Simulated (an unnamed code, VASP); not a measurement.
# Cross-check of SrCuSe2 between VASP and the unnamed code

Wanted: the spread between two codes on one cell, functional and k mesh. The cell is invented: As first built, before any earlier steps moved the atoms (in the runner's words): it takes the BaCuS2 structure with some of its atoms replaced by other elements, volume scaled by an estimate. It may not be a known or stable phase. The cell is taken from a series of VASP runs on this material, whose earlier steps may have relaxed, scaled or displaced it; both programs get it as it stands.

Main program and level: unnamed code; plane waves, with VASP 6.6.1 beside it; relaxation of cell and atoms at RPBE with D3(BJ).

## (1) The starting structure

Symmetry: I-4m2, No. 119, tetragonal system. The conventional cell has a = 3.808 Å, b = 3.808 Å, c = 10.311 Å, α = 90.00°, β = 90.00°, γ = 90.00°. Nearest to Sr lie 10 Se at 3.02 to 3.79 Å and 4 Cu at 3.20 Å and 4 Sr at 3.81 Å. Nearest to Se lie 2 Cu at 2.26 Å and 1 Se at 2.73 Å and 5 Sr at 3.02 to 3.79 Å. Nearest to Cu lie 4 Se at 2.26 Å. As first built, before any earlier steps moved the atoms (in the runner's words): sites of the BaCuS2 structure (space group 119) filled with other elements, volume scaled by an estimate. Farther neighbours and most contacts between anions are not listed.

Coordinates:

```xyz
4
Lattice="-1.9041 1.9041 5.1555 1.9041 -1.9041 5.1555 1.9041 1.9041 -5.1555" Properties=species:S:1:pos:R:3 pbc="T T T"
Sr    0.0000    0.0000    0.0000
Se    0.0000    0.0000    6.5215
Se    0.0000    0.0000    3.7896
Cu    0.0000    1.9041    2.5778
```

## (2) VASP: relaxation of cell and atoms, RPBE with D3(BJ)

The relaxed volume is the usual yardstick between codes: its relative difference is about their pressure difference at one cell divided by the bulk modulus.

Lines of VASP's logs that name or quote its potential files are left out.

Input file INCAR:

```
SYSTEM = SrCuSe2
PREC = Accurate
ENCUT = 400
EDIFF = 1E-06
NELM = 100
ISMEAR = 0
SIGMA = 0.05
LREAL = .FALSE.
ALGO = Normal
GGA = RP
IVDW = 12
NBANDS = 22
LORBIT = 11
LWAVE = .FALSE.
LCHARG = .FALSE.
KPAR = 2
IBRION = 2
NSW = 60
ISIF = 3
EDIFFG = -0.01
```

Input file POSCAR:

```
SrCuSe2
1.0
   -1.9041335917      1.9041335917      5.1555134961
    1.9041335917     -1.9041335917      5.1555134961
    1.9041335917      1.9041335917     -5.1555134961
Sr Se Cu
1 2 1
Direct
    0.0000000000      0.0000000000      0.0000000000
    0.6324738489      0.6324738489      0.0000000000
    0.3675261511      0.3675261511      0.0000000000
    0.7500000000      0.2500000000      0.5000000000
```

Input file KPOINTS:

```
Automatic mesh
0
Gamma
10 10 10
0 0 0
```

Potentials, in the order of the species: Sr_sv, Se and Cu (PBE family, release 64).

Command:

```sh
$ mpirun -np 2 vasp_std
```

Numbers of over 12 decimals in the logs are rounded to 6 here.

The log of the run:

```text
[banner, memory and clock lines left out]
running    2 mpi-ranks, on    1 nodes
 distrk:  each k-point on    1 cores,    2 groups
 distr:  one band on    1 cores,    1 groups

 POSCAR found type information on POSCAR SrSeCu
 POSCAR found :  3 types and       4 ions
|                                                                             |
|               ----> ADVICE to this user running VASP <----                  |
|                                                                             |
|     You enforced a specific xc type in the INCAR file but a different       |
|     [... a line on the potential file left out ...]
|     I HOPE YOU KNOW WHAT YOU ARE DOING!                                     |
|                                                                             |

 LDA part: xc-table for (Slater+PW92), standard interpolation
 POSCAR, INCAR and KPOINTS ok, starting setup
 FFT: planning ... GRIDC
 FFT: planning ... GRID_SOFT
 FFT: planning ... GRID
 WAVECAR not read
 entering main loop
       N       E                     dE             d eps       ncg     rms          rms(c)
DAV:   1     0.234749427862E+03    0.23475E+03   -0.12656E+04  4488   0.135E+03
DAV:   2     0.544204290042E+01   -0.22931E+03   -0.21691E+03  4718   0.329E+02
DAV:   3    -0.145301714708E+02   -0.19972E+02   -0.18941E+02  5904   0.968E+01
DAV:   4    -0.155070230003E+02   -0.97685E+00   -0.97076E+00  7180   0.190E+01
DAV:   5    -0.155455079804E+02   -0.38485E-01   -0.38454E-01  6274   0.322E+00    0.300E+01
DAV:   6    -0.177519985696E+02   -0.22065E+01   -0.56551E+01  5604   0.196E+02    0.174E+01
DAV:   7    -0.131621381325E+02    0.45899E+01   -0.18423E+01  5232   0.104E+02    0.892E+00
DAV:   8    -0.137232669106E+02   -0.56113E+00   -0.49525E+00  7254   0.533E+01    0.653E+00
DAV:   9    -0.133329274119E+02    0.39034E+00   -0.30563E+00  6338   0.537E+01    0.166E+00
DAV:  10    -0.133023124282E+02    0.30615E-01   -0.24709E-01  7114   0.131E+01    0.446E-01
DAV:  11    -0.133018089192E+02    0.50351E-03   -0.22068E-02  7258   0.173E+00    0.357E-01
DAV:  12    -0.133012545393E+02    0.55438E-03   -0.51176E-03  7262   0.232E+00    0.187E-01
DAV:  13    -0.133014249891E+02   -0.17045E-03   -0.13215E-03  7014   0.290E-01    0.204E-01
DAV:  14    -0.133012961538E+02    0.12884E-03   -0.14284E-04  7288   0.376E-01    0.136E-01
DAV:  15    -0.133012375880E+02    0.58566E-04   -0.11620E-04  7226   0.207E-01    0.762E-02
DAV:  16    -0.133012273998E+02    0.10188E-04   -0.43344E-05  7320   0.133E-01    0.291E-02
DAV:  17    -0.133012262417E+02    0.11581E-05   -0.47467E-06  5938   0.383E-02    0.110E-02
DAV:  18    -0.133012260918E+02    0.14991E-06   -0.13713E-06  4192   0.741E-03
   1 F= -.23151821E+02 E0= -.23150504E+02  d E =-.231518E+02
[... from here on, the cycles between the ionic steps are left out ...]
   2 F= -.23151721E+02 E0= -.23150399E+02  d E =0.998471E-04
   3 F= -.23152011E+02 E0= -.23150692E+02  d E =-.190727E-03
   4 F= -.23152008E+02 E0= -.23150689E+02  d E =-.187729E-03
   5 F= -.23152009E+02 E0= -.23150690E+02  d E =-.188103E-03
   6 F= -.23152010E+02 E0= -.23150691E+02  d E =-.189300E-03
   7 F= -.23152010E+02 E0= -.23150691E+02  d E =-.189779E-03
   8 F= -.23152081E+02 E0= -.23150744E+02  d E =-.710692E-04
 ZBRENT: can't locate minimum, use default step
 trial-energy change:   -0.000071  1 .order   -0.000072   -0.000079   -0.000065
 step:   3.5497(harm=  4.8286)  dis= 0.00150  next Energy=   -23.152226 (dE=-0.216E-03)
 bond charge predicted
       N       E                     dE             d eps       ncg     rms          rms(c)
DAV:   1    -0.132681240256E+02    0.16892E-03   -0.52094E-02  4834   0.167E+00    0.213E-01
DAV:   2    -0.132676975211E+02    0.42650E-03   -0.12882E-03  6544   0.536E-01    0.126E-01
DAV:   3    -0.132674708874E+02    0.22663E-03   -0.48341E-04  5770   0.564E-01    0.515E-02
DAV:   4    -0.132674296486E+02    0.41239E-04   -0.23542E-04  6304   0.523E-01    0.179E-02
DAV:   5    -0.132674296168E+02    0.31797E-07   -0.23802E-05  7022   0.104E-01    0.150E-02
DAV:   6    -0.132674298294E+02   -0.21264E-06   -0.12326E-06  3714   0.285E-02
   9 F= -.23152199E+02 E0= -.23150816E+02  d E =-.188845E-03
 curvature:  -2.29 expect dE=-0.102E-03 dE for cont linesearch -0.104E-04
 trial: gam= 0.14316 g(F)=  0.315E-05 g(S)=  0.415E-04 ort = 0.208E-04 (trialstep = 0.142E+01)
 search vector abs. value=  0.525E-04
 reached required accuracy - stopping structural energy minimisation
```

OUTCAR, selected parts (step 2):

```text
ion  position               nearest neighbor table
   1  0.000  0.000  0.000-   2 3.02   2 3.02   2 3.02   3 3.02   2 3.02   3 3.02   3 3.02   3 3.02
                             4 3.20   4 3.20   4 3.20   4 3.20   3 3.79   2 3.79
   2  0.632  0.632  0.000-   4 2.26   4 2.26   3 2.73   1 3.02   1 3.02   1 3.02   1 3.02   1 3.79

  LATTYP: Found a body centered tetragonal cell.
 ALAT       =     3.8082671834
 C/A-ratio  =     2.7075377056

 Subroutine GETGRP returns: Found  8 space group operations
 (whereof  8 operations were pure point group operations)

The static configuration has the point symmetry D_2d.

 Found    102 irreducible k-points:

   k-points           NKPTS =    102   k-points in BZ     NKDIM =    102   number of bands    NBANDS=     22

   dimension x,y,z NGX =    40 NGY =   40 NGZ =   40
   dimension x,y,z NGXF=    80 NGYF=   80 NGZF=   80

   ENCUT  =  400.0 eV  29.40 Ry    5.42 a.u.   9.49  9.49  9.49*2*pi/ulx,y,z

   NELECT =      33.0000    total number of electrons

 k-points in reciprocal lattice and weights: Automatic mesh
   0.00000000  0.00000000  0.00000000       0.001
   0.10000000  0.00000000  0.00000000       0.008
   0.20000000  0.00000000  0.00000000       0.008
   0.30000000  0.00000000  0.00000000       0.008
   0.40000000  0.00000000 -0.00000000       0.008
   0.50000000  0.00000000 -0.00000000       0.004
   0.10000000  0.10000000  0.00000000       0.008
   0.20000000  0.10000000 -0.00000000       0.016
   0.30000000  0.10000000  0.00000000       0.016
[...]
-0.40000000 -0.40000000  0.40000000       0.002
   0.50000000  0.50000000  0.50000000       0.001

 Edisp (eV)   -9.88379

 average (electrostatic) potential at core
       1 -34.7468       2 -52.5791       3 -52.5791       4 -66.0894

 E-fermi :   5.9755

 k-point     1 :       0.0000    0.0000    0.0000
  band No.  band energies     occupation
    ...
     12       2.7305      2.00000
     13       3.4052      2.00000
     14       3.4052      2.00000
     15       5.4734      2.00000
     16       5.4734      2.00000
     17       6.7126      0.00000
     18       7.7601      0.00000
     19       9.2113      0.00000
     20      10.7748      0.00000
     21      11.1603      0.00000
    ...

 k-point     2 :       0.1000    0.0000    0.0000
  band No.  band energies     occupation
    ...
     12       2.6963      2.00000
     13       3.2307      2.00000
     14       3.5528      2.00000
     15       4.9722      2.00000
     16       5.3649      2.00000
     17       7.1528      0.00000
     18       7.6131      0.00000
     19       9.6895      0.00000
     20      11.0500      0.00000
     21      11.3435      0.00000
    ...

 k-point     3 :       0.2000    0.0000    0.0000
  band No.  band energies     occupation
    ...
     12       2.5266      2.00000
     13       2.9092      2.00000
     14       3.8634      2.00000
     15       4.3458      2.00000
     16       5.1479      2.00000
     17       7.1862      0.00000
     18       7.9654      0.00000
     19      10.4009      0.00000
     20      10.8348      0.00000
     21      11.6776      0.00000
    ...

 Edisp (eV)   -9.88477

  Total       0.03900     0.03900     0.01992     0.00000     0.00000     0.00000
  in kB       0.83809     0.83809     0.42806     0.00000     0.00000     0.00000
  external pressure =        0.70 kB  Pullay stress =        0.00 kB

  energy-cutoff  :      400.00
  volume of cell :       74.56
      direct lattice vectors                 reciprocal lattice vectors
    -1.905542690  1.905542690  5.133745254     0.000000000  0.262392442  0.097394782
     1.905542690 -1.905542690  5.133745254     0.262392442  0.000000000  0.097394782
     1.905542690  1.905542690 -5.133745254     0.262392442  0.262392442  0.000000000

 POSITION                                       TOTAL-FORCE (eV/Angst)
 -----------------------------------------------------------------------------------
      0.00000      0.00000     -0.00000        -0.000000     -0.000000     -0.000000
      0.00000      0.00000      6.49562         0.000000      0.000000      0.005718
      0.00000      0.00000      3.77187        -0.000000     -0.000000     -0.005718
      0.00000      1.90554      2.56687        -0.000000     -0.000000      0.000000
 -----------------------------------------------------------------------------------
    total drift:                                0.000001     -0.000001     -0.000000

  FREE ENERGIE OF THE ION-ELECTRON SYSTEM (eV)
  ---------------------------------------------------
  free  energy   TOTEN  =       -23.1521991360 eV

  energy  without entropy=      -23.1494331521  energy(sigma->0) =      -23.15081614

 reached required accuracy - stopping structural energy minimisation

 total charge
# of ion       s       p       d       tot
------------------------------------------
    1        2.016   5.826   0.320   8.161
    2        1.456   2.466   0.067   3.989
    3        1.456   2.466   0.067   3.989
    4        0.471   0.549   9.218  10.238
--------------------------------------------------
tot          5.399  11.307   9.672  26.378

[... 3 further parts left out ...]
```

CONTCAR:

```
SrCuSe2
   1.00000000000000
    -1.9055426901806625    1.9055426901806625    5.1337452536395860
     1.9055426901806625   -1.9055426901806625    5.1337452536395860
     1.9055426901806625    1.9055426901806625   -5.1337452536395860
  Sr              Se              Cu
     1     2     1
Direct
     0.0000000000000000    0.0000000000000000    0.0000000000000000
     0.6326392083274102    0.6326392083274102    0.0000000000000000
     0.3673607916725897    0.3673607916725897    0.0000000000000000
     0.7500000000000000    0.2500000000000000    0.5000000000000000
```

This run has no spin polarisation, so a moment on Cu, if there is one, isn't seen. Its electron count is odd, so without a moment it is a metal by construction.

(Part 1 of 2 ends here.)

[Lines on the potential files, build, host, timing and source positions are cut from VASP's logs without a mark.]

[Logs are printed without paths, hosts, clocks, repeated set-up lines and the standing remarks that a program may print on its own settings, such as how far it seeks lower states.]

[Hosts, paths, dates, database ids (printed as entryN), source tags and the programs' standing remarks are cut or masked in the printed files.]
